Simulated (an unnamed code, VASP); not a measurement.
# Sn3Se2S4 (SnS1.22Se0.78, CdI2-type hexagonal): VASP beside the unnamed code, part 2 of 3

Aim: how closely do two programs agree when they are given the same cell, functional and k mesh? The cell is invented: As first built, before any earlier steps moved the atoms or strained the cell (in the runner's words): 1x1x3 conventional cells of the SnS2 type (9 atoms: 4 S, 2 Se, 3 Sn); S/Se share their sites, the best of 600 random draws by like-pair counts in two shells; start lattice by linear mixing of the end members' cells; atoms moved at random by 0.02 A. It may not be a known or stable phase. Of the first pair: The cell is taken from a series of runs on this material, whose earlier steps may have relaxed, scaled, displaced or heated it; both programs get it as it stands.

VASP 6.6.1 and the unnamed code.

So far: The structure; the unnamed code: relaxation of cell and atoms, PBE with D3(BJ).

## Step 3: VASP: relaxation of cell and atoms, PBE with D3(BJ)

Level of this step: PBE with D3(BJ); plane waves and PAW (S, Se, Sn_d); invented cell (VASP).

The same cell, functional, mesh and smearing now go to VASP, with its own data sets.

Lines of VASP's logs that name or quote its potential files are left out.

The input, INCAR:

```
SYSTEM = Sn3Se2S4
PREC = Accurate
ENCUT = 500
EDIFF = 1E-07
NELM = 120
ISMEAR = -1
SIGMA = 0.01
LREAL = .FALSE.
ALGO = Normal
GGA = PE
IVDW = 12
NBANDS = 48
LORBIT = 11
LWAVE = .FALSE.
LCHARG = .FALSE.
ISIF = 3
IBRION = 2
NSW = 80
EDIFFG = -0.005
LASPH = .TRUE.
GGA_COMPAT = .FALSE.
NELMIN = 4
EFERMI = MIDGAP
KPAR = 4
```

The input, POSCAR:

```
Sn3Se2S4
1.0
    3.7060800000      0.0000000000      0.0000000000
   -1.8530400000      3.2095600000      0.0000000000
    0.0000000000      0.0000000000     17.9175600000
S Se Sn
4 2 3
Direct
    0.3334045947      0.6657298820      0.0837279183
    0.3311352128      0.6636735253      0.4157820596
    0.3428669502      0.6678173955      0.7499681876
    0.6692909696      0.3308864767      0.9162408274
    0.6733603029      0.3396727277      0.2507372656
    0.6588320525      0.3336594424      0.5832992885
    0.9996239318      0.9944665312      0.9988301979
    0.9965748880      0.9944665312      0.3321490203
    0.0024305393      0.0056705592      0.6668095433
```

The input, KPOINTS:

```
Automatic mesh
0
Gamma
6 6 1
0 0 0
```

PAW data sets: S, Se and Sn_d (PBE family, release 64).

Command:

```bash
mpirun -np 4 vasp_std
```

Numbers of over 12 decimals in the logs are rounded to 6 here.

The program printed:

```text
[banner, memory and clock lines left out]
running    4 mpi-ranks, on    1 nodes
 distrk:  each k-point on    1 cores,    4 groups
 distr:  one band on    1 cores,    1 groups

 POSCAR found type information on POSCAR S SeSn
 POSCAR found :  3 types and       9 ions
 LDA part: xc-table for (Slater+PW92), standard interpolation
 POSCAR, INCAR and KPOINTS ok, starting setup
 FFT: planning ... GRIDC
 FFT: planning ... GRID_SOFT
 FFT: planning ... GRID
 WAVECAR not read
 entering main loop
       N       E                     dE             d eps       ncg     rms          rms(c)
DAV:   1     0.860880981048E+03    0.86088E+03   -0.33766E+04  2032   0.190E+03
DAV:   2     0.114833891508E+03   -0.74605E+03   -0.72085E+03  1960   0.566E+02
DAV:   3    -0.295831987495E+02   -0.14442E+03   -0.13909E+03  2344   0.196E+02
DAV:   4    -0.387179211056E+02   -0.91347E+01   -0.90140E+01  2256   0.531E+01
DAV:   5    -0.390686162170E+02   -0.35070E+00   -0.35012E+00  2800   0.107E+01    0.132E+01
DAV:   6    -0.377688262848E+02    0.12998E+01   -0.24458E+00  2720   0.123E+01    0.891E+00
DAV:   7    -0.377546314513E+02    0.14195E-01   -0.15261E+00  2528   0.538E+00    0.192E+00
DAV:   8    -0.377183428546E+02    0.36289E-01   -0.18456E-01  2664   0.307E+00    0.107E+00
DAV:   9    -0.377203384934E+02   -0.19956E-02   -0.28880E-02  2392   0.690E-01    0.275E-01
DAV:  10    -0.377200206885E+02    0.31780E-03   -0.25371E-03  2520   0.303E-01    0.163E-01
DAV:  11    -0.377202508239E+02   -0.23014E-03   -0.92449E-04  2368   0.111E-01    0.622E-02
DAV:  12    -0.377202577291E+02   -0.69053E-05   -0.49452E-05  2536   0.411E-02    0.365E-02
DAV:  13    -0.377202754748E+02   -0.17746E-04   -0.45884E-05  2248   0.255E-02    0.141E-02
DAV:  14    -0.377202790206E+02   -0.35459E-05   -0.74403E-06  2304   0.126E-02    0.122E-02
DAV:  15    -0.377202798632E+02   -0.84259E-06   -0.11845E-06  2136   0.536E-03    0.724E-03
DAV:  16    -0.377202802493E+02   -0.38608E-06   -0.49120E-07  2064   0.284E-03    0.200E-03
DAV:  17    -0.377202803232E+02   -0.73888E-07   -0.53837E-08  1432   0.105E-03
   1 F= -.40761605E+02 E0= -.40761605E+02  d E =-.407616E+02
[... from here on, the cycles between the ionic steps are left out ...]
   2 F= -.40932605E+02 E0= -.40932605E+02  d E =-.170999E+00
  37 F= -.41028561E+02 E0= -.41028561E+02  d E =-.723932E-04
  38 F= -.41028593E+02 E0= -.41028593E+02  d E =-.104206E-03
  39 F= -.41028621E+02 E0= -.41028621E+02  d E =-.284829E-04
  40 F= -.41028624E+02 E0= -.41028624E+02  d E =-.309997E-04
  41 F= -.41028623E+02 E0= -.41028623E+02  d E =-.302783E-04
  42 F= -.41028624E+02 E0= -.41028624E+02  d E =-.318071E-04
  43 F= -.41028639E+02 E0= -.41028639E+02  d E =-.141707E-04
  44 F= -.41028645E+02 E0= -.41028645E+02  d E =-.206159E-04
  45 F= -.41028658E+02 E0= -.41028658E+02  d E =-.125660E-04
 trial-energy change:   -0.000013  1 .order   -0.000013   -0.000016   -0.000011
 step:   1.9579(harm=  1.9579)  dis= 0.00169  next Energy=   -41.028671 (dE=-0.264E-04)
 bond charge predicted
       N       E                     dE             d eps       ncg     rms          rms(c)
DAV:   1    -0.379836171198E+02   -0.62538E-03   -0.14288E-02  2032   0.516E-01    0.668E-02
DAV:   2    -0.379836358810E+02   -0.18761E-04   -0.86816E-04  2576   0.187E-01    0.321E-02
DAV:   3    -0.379836203650E+02    0.15516E-04   -0.41870E-05  2728   0.447E-02    0.212E-02
DAV:   4    -0.379836113420E+02    0.90230E-05   -0.15673E-05  2704   0.298E-02    0.798E-03
DAV:   5    -0.379836108252E+02    0.51679E-06   -0.50564E-06  2392   0.136E-02    0.420E-03
DAV:   6    -0.379836106163E+02    0.20897E-06   -0.48367E-07  2192   0.400E-03    0.233E-03
DAV:   7    -0.379836104649E+02    0.15141E-06   -0.92256E-08  1416   0.206E-03    0.118E-03
DAV:   8    -0.379836103851E+02    0.79802E-07   -0.65789E-08  1392   0.134E-03
  46 F= -.41028672E+02 E0= -.41028672E+02  d E =-.268610E-04
 curvature:  -3.34 expect dE=-0.254E-04 dE for cont linesearch -0.361E-09
 trial: gam= 0.31768 g(F)=  0.359E-05 g(S)=  0.403E-05 ort =-0.997E-07 (trialstep = 0.855E+00)
 search vector abs. value=  0.168E-04
 reached required accuracy - stopping structural energy minimisation
```

Parts of OUTCAR (step 3):

```text
ion  position               nearest neighbor table
   1  0.333  0.666  0.084-   7 2.61   7 2.62   7 2.64
   2  0.331  0.664  0.416-   8 2.61   8 2.61   8 2.62
   3  0.343  0.668  0.750-   9 2.59   9 2.60   9 2.64
   4  0.669  0.331  0.916-   7 2.59   7 2.60   7 2.61
   5  0.673  0.340  0.251-   8 2.56   8 2.59   8 2.62
   6  0.659  0.334  0.583-   9 2.58   9 2.62   9 2.63
   7  1.000  0.994  0.999-   4 2.59   4 2.60   4 2.61   1 2.61   1 2.62   1 2.64
   8  0.997  0.994  0.332-   5 2.56   5 2.59   2 2.61   2 2.61   5 2.62   2 2.62
   9  0.002  0.006  0.667-   6 2.58   3 2.59   3 2.60   6 2.62   6 2.63   3 2.64

  LATTYP: Found a hexagonal cell.
 ALAT       =     3.7060800000
 C/A-ratio  =     4.8346392954

 Subroutine GETGRP returns: Found  1 space group operations
 (whereof  1 operations were pure point group operations)

The static configuration has the point symmetry C_1 .

 Found     20 irreducible k-points:

   k-points           NKPTS =     20   k-points in BZ     NKDIM =     20   number of bands    NBANDS=     48

   dimension x,y,z NGX =    28 NGY =   28 NGZ =  140
   dimension x,y,z NGXF=    56 NGYF=   56 NGZF=  280

   ENCUT  =  500.0 eV  36.75 Ry    6.06 a.u.   6.76  6.76 32.67*2*pi/ulx,y,z

   NELECT =      78.0000    total number of electrons

 k-points in reciprocal lattice and weights: Automatic mesh
   0.00000000  0.00000000  0.00000000       0.028
   0.16666667  0.00000000  0.00000000       0.056
   0.00000000  0.16666667  0.00000000       0.056
  -0.16666667  0.16666667  0.00000000       0.056
   0.33333333  0.00000000  0.00000000       0.056
   0.00000000  0.33333333  0.00000000       0.056
  -0.33333333  0.33333333  0.00000000       0.056
   0.50000000 -0.00000000  0.00000000       0.028
   0.00000000  0.50000000  0.00000000       0.028
[...]
0.50000000 -0.16666667  0.00000000       0.056
   0.33333333  0.33333333  0.00000000       0.056

 Edisp (eV)   -3.04567

 average (electrostatic) potential at core
       1 -86.2031       2 -86.1457       3 -86.0664       4 -86.2031       5 -52.6718
       6 -52.5971       7-102.2766       8-102.0947       9-102.0209

 E-fermi :   5.1847

 k-point     1 :       0.0000    0.0000    0.0000
  band No.  band energies     occupation
    ...
     35       4.5449      2.00000
     36       4.6816      2.00000
     37       4.6818      2.00000
     38       4.7707      2.00000
     39       4.7716      2.00000
     40       5.9565      0.00000
     41       6.9560      0.00000
     42       7.1478      0.00000
     43       7.7324      0.00000
     44       8.0920      0.00000
    ...

 k-point     2 :       0.1667    0.0000    0.0000
  band No.  band energies     occupation
    ...
     35       3.9018      2.00000
     36       3.9516      2.00000
     37       4.5308      2.00000
     38       4.5677      2.00000
     39       4.7003      2.00000
     40       6.7528      0.00000
     41       7.0426      0.00000
     42       7.2420      0.00000
     43       8.6219      0.00000
     44       8.8875      0.00000
    ...

 k-point     3 :       0.0000    0.1667    0.0000
  band No.  band energies     occupation
    ...
     35       3.9021      2.00000
     36       3.9518      2.00000
     37       4.5306      2.00000
     38       4.5675      2.00000
     39       4.7008      2.00000
     40       6.7529      0.00000
     41       7.0419      0.00000
     42       7.2424      0.00000
     43       8.6221      0.00000
     44       8.8872      0.00000
    ...

 Edisp (eV)   -3.04506

  Total       0.00894     0.01122    -0.00861     0.00383     0.00661    -0.01332
  in kB       0.06718     0.08438    -0.06474     0.02877     0.04967    -0.10011
  external pressure =        0.03 kB  Pullay stress =        0.00 kB

  energy-cutoff  :      500.00
  volume of cell :      213.12
      direct lattice vectors                 reciprocal lattice vectors
     3.725024070 -0.000068515  0.002050277     0.268457541  0.154997940 -0.000089107
    -1.862573845  3.225990001 -0.002140709     0.000005645  0.309985689  0.000102064
     0.009258050 -0.005839441 17.734840293    -0.000031035  0.000019498  0.056386208

 POSITION                                       TOTAL-FORCE (eV/Angst)
 -----------------------------------------------------------------------------------
      0.00539      2.14577      1.40466         0.000491     -0.000959      0.000568
      0.00581      2.14760      7.41075        -0.001933     -0.000773     -0.002772
      0.00841      2.14976     13.39916        -0.000253     -0.000456     -0.002508
      1.87864      1.06384     16.22647        -0.001554      0.000782      0.001698
      1.86888      1.07088      4.32275         0.000895      0.000036      0.000971
      1.87197      1.07417     10.31291        -0.000941     -0.001147      0.002193
     -1.84705      3.21446     17.67682         0.000171      0.001661     -0.004561
     -1.85676      3.22209      5.93996         0.001352      0.000954      0.002660
      0.00856     -0.00077     11.93266         0.001772     -0.000098      0.001751
 -----------------------------------------------------------------------------------
    total drift:                                0.000541     -0.000196      0.000027

  FREE ENERGIE OF THE ION-ELECTRON SYSTEM (eV)
  ---------------------------------------------------
  free  energy   TOTEN  =       -41.0286718837 eV

  energy  without entropy=      -41.0286718837  energy(sigma->0) =      -41.02867188

 reached required accuracy - stopping structural energy minimisation

 total charge
# of ion       s       p       d       tot
------------------------------------------
    1        1.365   2.330   0.000   3.695
    2        1.366   2.323   0.000   3.689
    3        1.366   2.323   0.000   3.689
    4        1.366   2.326   0.000   3.693
    5        1.486   2.323   0.030   3.839
    6        1.486   2.323   0.030   3.839
    7        1.024   1.008  10.128  12.160
    8        1.041   1.025  10.119  12.185
    9        1.040   1.026  10.119  12.185
--------------------------------------------------
tot         11.542  17.007  30.425  58.974

[... 3 further parts left out ...]
```

CONTCAR:

```
Sn3Se2S4
   1.00000000000000
     3.7250240699512096   -0.0000685153269581    0.0020502767886118
    -1.8625738451601057    3.2259900013380696   -0.0021407090965966
     0.0092580501613214   -0.0058394412428084   17.7348402928930895
  S               Se              Sn
     4     2     3
Direct
     0.3339128848887701    0.6653019462405554    0.0792449149870648
     0.3337733870623124    0.6664814003256796    0.4179055112335651
     0.3342702557972407    0.6677609739724045    0.7555697648179706
     0.6677836409162025    0.3314427077362501    0.9149114704672998
     0.6673151904169945    0.3324090532503606    0.2437061124187074
     0.6681197381458986    0.3340418239055731    0.5814685363665627
     0.0008052213011568    0.9982308506343117    0.9968488934867515
     0.0004256374066843    0.9993964606551491    0.3350520816979708
     0.0011134858647398    0.0009778544797079    0.6728370230241031
```

## Step 4: Side by side

Known differences besides the potentials themselves: the data sets hold 98 valence electrons in the unnamed code (on its default PAW (the set named soft_2) files) and 78 in VASP; the cutoff is 420 eV in the unnamed code and 500 eV in VASP; the unnamed code adds a Pulay correction to the stress that steers its cell, VASP none. Total energies have different zeros and are not compared.

Both answers:

```tsv
quantity	unnamed code	VASP	difference
volume (Å³)	213.33	213.12	+0.10 %
edge a after relaxation, in the typed setting (Å)	3.726	3.725	+0.02 %
edge c after relaxation, in the typed setting (Å)	17.747	17.735	+0.07 %
```

Found at a tolerance of 0.01 Å, the end structures differ in symmetry: P3m1 in the unnamed code, Cm in VASP; the atoms lie within 0.05 Å of each other, which can come from where the walks stopped or from unlike electronic states.

## Step 5: unnamed code: relaxation, LDA

The two programs are compared at the cell with which this relaxation starts, whose forces are those of its first step. This pair takes another composition, Sn9Se7S11, with 27 atoms.

The structure compared here is the start of the unnamed-code relaxation; VASP solves that cell, so the two are compared at the walk's first step.

The input, input.yaml:

```yaml
crystal:
  lattice:
    - [11.11824, 0.0, 0.0]
    - [-5.55912, 9.62868, 0.0]
    - [0.0, 0.0, 5.97252]
  atoms:
    - { symbol: S, position: [0.11149, 0.22237, 0.24892] }
    - { symbol: S, position: [0.22252, 0.10755, 0.74642] }
    - { symbol: S, position: [0.10805, 0.55422, 0.24833] }
    - { symbol: S, position: [0.22401, 0.44658, 0.74738] }
    - { symbol: S, position: [0.11345, 0.89328, 0.25276] }
    - { symbol: S, position: [0.55362, 0.11275, 0.75047] }
    - { symbol: S, position: [0.44506, 0.5564, 0.25298] }
    - { symbol: S, position: [0.7795, 0.22441, 0.25139] }
    - { symbol: S, position: [0.89124, 0.1124, 0.74731] }
    - { symbol: S, position: [0.88833, 0.44846, 0.74731] }
    - { symbol: S, position: [0.88817, 0.78003, 0.75389] }
    - { symbol: Se, position: [0.22338, 0.78055, 0.7484] }
    - { symbol: Se, position: [0.44249, 0.2195, 0.25699] }
    - { symbol: Se, position: [0.55667, 0.44606, 0.74486] }
    - { symbol: Se, position: [0.44364, 0.8853, 0.24798] }
    - { symbol: Se, position: [0.55846, 0.78091, 0.75562] }
    - { symbol: Se, position: [0.77659, 0.55303, 0.25154] }
    - { symbol: Se, position: [0.77797, 0.89057, 0.25191] }
    - { symbol: Sn, position: [0.00406, 0.00152, 0.99985] }
    - { symbol: Sn, position: [0.0008, 0.33291, 0.99877] }
    - { symbol: Sn, position: [0.99897, 0.66636, 0.99823] }
    - { symbol: Sn, position: [0.33211, 0.99709, 0.9987] }
    - { symbol: Sn, position: [0.3338, 0.33188, 0.99683] }
    - { symbol: Sn, position: [0.33621, 0.66573, 0.00608] }
    - { symbol: Sn, position: [0.66725, 0.00118, 0.00317] }
    - { symbol: Sn, position: [0.66489, 0.33184, 0.0005] }
    - { symbol: Sn, position: [0.66753, 0.66837, 0.99863] }
kpoints:
  mp_grid: { grid: [2, 2, 3] }
hamiltonian:
  xc: lda
scf:
  occupations: { method: fermi_dirac, width: 0.01 }
output:
  forces: true
  stress: true
relax:
  f_tol: 0.02
  max_steps: 45
  cell: { stress_tol: 0.1 }
```

Command:

```bash
dft run input.yaml --threads 8 --pin off --max-ram 15360MiB --backend cpu --events-out ev --progress --plain --runs-dir out
```

The program printed:

```text
[...]
Crystal: 27 atoms, lattice volume = 639.382 Å³
Basis set: ecut = 420 eV, 12457 PW (Γ)
Bands: 183, of which v1, the nominal top of the filled ones, is band 152 counted from 1 (151 counted from 0)
Symmetry: 1 space group operations
[...]
k-points: 8 of 12 (time reversal used)
[...]
- { symbol: Sn, position: [1.000523, 0.667402, 0.999367] }
    - { symbol: Sn, position: [0.331915, 1.001145, 0.993647] }
    - { symbol: Sn, position: [0.329826, 0.333547, 0.999011] }
    - { symbol: Sn, position: [0.331147, 0.662362, -0.00324888] }
    - { symbol: Sn, position: [0.669780, 0.00470768, -0.000632448] }
    - { symbol: Sn, position: [0.669465, 0.331688, 0.00231506] }
    - { symbol: Sn, position: [0.667754, 0.667731, 1.004279] }
[key lines of the parts left out:]
SCF converged after 5 iterations
Free energy (F): -100173.219406 eV
Fermi energy:    7.902844 eV
P = ⅓ Tr σ = 0.0058 GPa (0.058 kbar)
```

Run time: 99 s. Hardware: 8 threads of Arm Neoverse V1, shared host; peak memory 3.3 GiB.

[end of part 2 of 3]

[Lines on the potential files, build, host, timing and source positions are cut from VASP's logs without a mark.]

[Logs are printed without paths, hosts, clocks, repeated set-up lines and the standing remarks that a program may print on its own settings, such as how far it seeks lower states.]

[Hosts, paths, dates, database ids (printed as entryN), source tags and the programs' standing remarks are cut or masked in the printed files.]

[VASP runs that did not converge can be left out without a line of their own.]
